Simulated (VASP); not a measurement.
# MnF6 (P-31m) in VASP: single point with PBE+D3(BJ)+U

Aim: the single point of MnF6 with PBE+D3(BJ)+U.

Program: VASP 6.6.1. These are calculated values, not measurements. Logs are shortened: lines on timing, memory, paths and dates and some standing lists are left out, and cuts for length are marked.

### 1 The cell of the first run

It takes space group P-31m (No. 162, trigonal). The conventional cell has a = 4.906 Å, b = 4.906 Å, c = 4.244 Å, α = 90.00°, β = 90.00°, γ = 120.00°. Within 2.4 Å of Mn (site symmetry -3m) lie 6 F at 1.79 Å. F (site symmetry m) has 1 Mn at 1.79 Å within 2.4 Å.

### 2 Single point, PBE+D3(BJ)+U, collinear spin, ferrimagnetic start (atoms taken out, then relaxed in part)

INCAR

```
SYSTEM = MnF6
PREC = Accurate ; ENCUT = 520
EDIFF = 1E-6 ; ISMEAR = 0
SIGMA = 0.1 ; LREAL = .FALSE.
LASPH = .TRUE. ; NELM = 150
ALGO = Normal ; ISIF = 2
LWAVE = .FALSE. ; LCHARG = .TRUE.
ISPIN = 2 ; MAGMOM = 2.66 -0.31 -0.31 -0.31 -0.31 -0.31 -0.31
LORBIT = 11 ; LMAXMIX = 4
LDAU = .TRUE. ; LDAUTYPE = 2
LDAUL = 2 -1 ; LDAUU = 3.9 0
LDAUJ = 0 0 ; LDAUPRINT = 1
GGA = PE ; IVDW = 12
LELF = .TRUE. ; LVHAR = .TRUE.
NBANDS = 40
```

KPOINTS

```
Automatic mesh
0
G
  6 6 4
  0 0 0
```

POSCAR

```
MnF6
1.0
    4.9056697219      0.0000000000      0.0000000000
   -2.4528348609      4.2484346017      0.0000000000
    0.0000000000      0.0000000000      4.2440728145
Mn F
1 6
Direct
    0.0000000000      0.0000000000      0.0000000000
    0.0000000000      0.7021306520      0.2430888659
    0.0000000000      0.2978693480      0.7569111341
    0.2978693480      0.2978693480      0.2430888659
    0.2978693480      0.0000000000      0.7569111341
    0.7021306520      0.7021306520      0.7569111341
    0.7021306520      0.0000000000      0.2430888659
```

Potentials or basis: VASP PAW PBE potentials, release 64 (Mn_pv, F).

Launch:

```sh
> cat potpaw_PBE.64/Mn_pv/POTCAR potpaw_PBE.64/F/POTCAR > POTCAR
> mpirun -np 1 vasp_std > vasp.out
```

OUTCAR:

```text
SYSTEM = MnF6
   PREC = Accurate
   ENCUT = 520
   EDIFF = 1E-6
   ISMEAR = 0
   LREAL = .FALSE.
   LASPH = .TRUE.
   NELM = 150
   ISIF = 2
   ISPIN = 2
   LORBIT = 11
   GGA = PE
   IVDW = 12
 IVDW          = 12

 ion  position               nearest neighbor table
   1  0.000  0.000  0.000-   2 1.79   3 1.79   4 1.79   6 1.79   5 1.79   7 1.79
   2  0.000  0.702  0.243-   1 1.79
   3  0.000  0.298  0.757-   1 1.79
   4  0.298  0.298  0.243-   1 1.79
   5  0.298  0.000  0.757-   1 1.79
   6  0.702  0.702  0.757-   1 1.79
   7  0.702  0.000  0.243-   1 1.79

  LATTYP: Found a hexagonal cell.
 ALAT       =     4.9056697219
 C/A-ratio  =     0.8651362719

  Lattice vectors:

 A1 = (   4.9056697219,   0.0000000000,   0.0000000000)
 A2 = (  -2.4528348609,   4.2484346017,   0.0000000000)
 A3 = (   0.0000000000,   0.0000000000,   4.2440728145)

Analysis of symmetry for initial positions (statically):
=====================================================================
 Subroutine PRICEL returns:
 Original cell was already a primitive cell.

 Routine SETGRP: Setting up the symmetry group for a
 hexagonal supercell.

 Subroutine GETGRP returns: Found 12 space group operations
 (whereof 12 operations were pure point group operations)
 out of a pool of 24 trial point group operations.

The static configuration has the point symmetry D_3d.

Analysis of symmetry for dynamics (positions and initial velocities):
=====================================================================
 Subroutine PRICEL returns:
 Original cell was already a primitive cell.

 Routine SETGRP: Setting up the symmetry group for a
 hexagonal supercell.

 Subroutine GETGRP returns: Found 12 space group operations
 (whereof 12 operations were pure point group operations)
 out of a pool of 24 trial point group operations.

The dynamic configuration has the point symmetry D_3d.

Analysis of structural, dynamic, and magnetic symmetry:
=====================================================================
 Subroutine PRICEL returns:
 Original cell was already a primitive cell.

 Routine SETGRP: Setting up the symmetry group for a
 hexagonal supercell.

 Subroutine GETGRP returns: Found 12 space group operations
 (whereof 12 operations were pure point group operations)
 out of a pool of 24 trial point group operations.

The overall configuration has the point symmetry D_3d.
[... 182 lines left out ...]

 number of electron      55.0000043 magnetization       0.9999980

 Free energy of the ion-electron system (eV)
  ---------------------------------------------------
  ext. energy  EPLUGINS =         0.00000000
  ---------------------------------------------------
  free energy    TOTEN  =       -27.33579541 eV

  energy without entropy =      -27.30056600  energy(sigma->0) =      -27.31818070

 E-fermi :  -3.2366     XC(G=0):  -9.2233

 val. band max:       -3.2398964145   @ k =   0.1667   0.1667   0.5000
 cond. band min:      -3.2351309086   @ k =   0.3333   0.3333   0.0000
 fundamental gap:      0.0047655059
 Fermi energy:        -3.2366289929

 spin component 1

 k-point     1 :       0.0000    0.0000    0.0000
  band No.  band energies     occupation
      1     -53.4682      1.00000
      2     -53.4029      1.00000
      3     -53.4029      1.00000
      4     -24.3503      1.00000
      5     -23.4061      1.00000
      6     -23.4061      1.00000
[... 997 lines left out ...]
     38      12.2783      0.00000
     39      15.5779      0.00000
 Fermi energy:        -3.2366289929

 spin component 2

 k-point     1 :       0.0000    0.0000    0.0000
  band No.  band energies     occupation
      1     -50.7336      1.00000
      2     -50.6180      1.00000
      3     -50.6179      1.00000
      4     -24.7342      1.00000
      5     -23.7885      1.00000
      6     -23.7885      1.00000
[... 997 lines left out ...]
     38      12.4894      0.00000
     39      15.5418      0.00000
 [bands above 39 left out]

------------------------ aborting loop because EDIFF is reached ----------------------------------------

 Edisp (eV)   -0.42027

 E8    (eV) :    -0.1227

  FORCE on cell =-STRESS in cart. coord.  units (eV):
  Direction    XX          YY          ZZ          XY          YZ          ZX
  --------------------------------------------------------------------------------------
  -------------------------------------------------------------------------------------
  Total       0.56568     0.56568     0.46676     0.00000     0.00000    -0.00000
  in kB      10.24642    10.24642     8.45457     0.00000     0.00000    -0.00000
  external pressure =        9.65 kB  Pullay stress =        0.00 kB

 VOLUME and BASIS-vectors are now :
 -----------------------------------------------------------------------------
  energy-cutoff  :      520.00
  volume of cell :       88.45
      direct lattice vectors                 reciprocal lattice vectors
     4.905669722  0.000000000  0.000000000     0.203845766  0.117690408  0.000000000
    -2.452834861  4.248434602  0.000000000     0.000000000  0.235380815  0.000000000
     0.000000000  0.000000000  4.244072814     0.000000000  0.000000000  0.235622725

 POSITION                                       TOTAL-FORCE (eV/Angst)
 -----------------------------------------------------------------------------------
      0.00000      0.00000      0.00000         0.000000     -0.000000     -0.000000
     -1.72221      2.98296      1.03169         0.090176     -0.156189      0.120617
     -0.73062      1.26548      3.21239        -0.090176      0.156189     -0.120617
      0.73062      1.26548      1.03169         0.090176      0.156189      0.120617
      1.46125      0.00000      3.21239         0.180352     -0.000000     -0.120617
      1.72221      2.98296      3.21239        -0.090176     -0.156189     -0.120617
      3.44442      0.00000      1.03169        -0.180352      0.000000      0.120617
 -----------------------------------------------------------------------------------
    total drift:                                0.000000      0.000000     -0.000000

  FREE ENERGIE OF THE ION-ELECTRON SYSTEM (eV)
  ---------------------------------------------------
  free  energy   TOTEN  =       -27.7560675719 eV

  energy  without entropy=      -27.7208381634  energy(sigma->0) =      -27.73845287

 total charge

# of ion       s       p       d       tot
------------------------------------------
    1        0.384   6.552   4.786  11.723
    2        1.756   4.223   0.000   5.979
    3        1.756   4.223   0.000   5.979
    4        1.756   4.223   0.000   5.979
    5        1.756   4.223   0.000   5.979
    6        1.756   4.223   0.000   5.979
    7        1.756   4.223   0.000   5.979
--------------------------------------------------
tot         10.919  31.890   4.786  47.595

 magnetization (x)

# of ion       s       p       d       tot
------------------------------------------
    1        0.014   0.031   2.427   2.472
    2       -0.001  -0.226   0.000  -0.227
    3       -0.001  -0.226   0.000  -0.227
    4       -0.001  -0.226   0.000  -0.227
    5       -0.001  -0.226   0.000  -0.227
    6       -0.001  -0.226   0.000  -0.227
    7       -0.001  -0.226   0.000  -0.227
--------------------------------------------------
tot          0.010  -1.326   2.427   1.111
```

stdout:

```text
POSCAR found type information on POSCAR MnF
 POSCAR found :  2 types and       7 ions
 scaLAPACK will be used
 LDA part: xc-table for (Slater+PW92), standard interpolation
 POSCAR, INCAR and KPOINTS ok, starting setup
 FFT: planning ... GRIDC
 FFT: planning ... GRID_SOFT
 FFT: planning ... GRID
 WAVECAR not read
 entering main loop
```

Run time: 95 s. Hardware: 1 thread of Intel Xeon 6975P-C (Granite Rapids), shared host; peak memory 0.3 GiB.

What came out:

| Property | Result |
| --- | --- |
| Free energy | -27.7561 eV |
| Pressure | 1.0 GPa |
| Largest force | 0.217 eV/Å |
| Band gap on the k mesh | zero (filled and empty bands overlap) |
| Net moment | 1.00 μB per cell |
| Site moments | Mn +2.47; F -0.23 μB |
| Valence electrons inside the program's atomic spheres | Mn 11.72; F 5.98 |
| Dispersion energy per atom | -0.060 eV |

Forces in eV/Å, atoms in the order of the input:
```
Mn   0.000  0.000  0.000
F    0.090 -0.156  0.121
F   -0.090  0.156 -0.121
F    0.090  0.156  0.121
F    0.180  0.000 -0.121
F   -0.090 -0.156 -0.121
F   -0.180  0.000  0.121
```

Eigenvalues of the final occupation matrices:
```csv
site,spin,trace,eigenvalues
site 1 d,1,3.63,0.53 0.53 0.82 0.87 0.87
site 1 d,2,1.20,0.14 0.14 0.14 0.39 0.39
```

Caveat: the k points lie up to 0.37 Å⁻¹ apart; the cell differs from its parent crystal (atoms taken out, then relaxed in part); a cell with one magnetic atom can't hold antiferromagnetic order, which such compounds often take. The state reached can hang on the start; a lower one may exist.
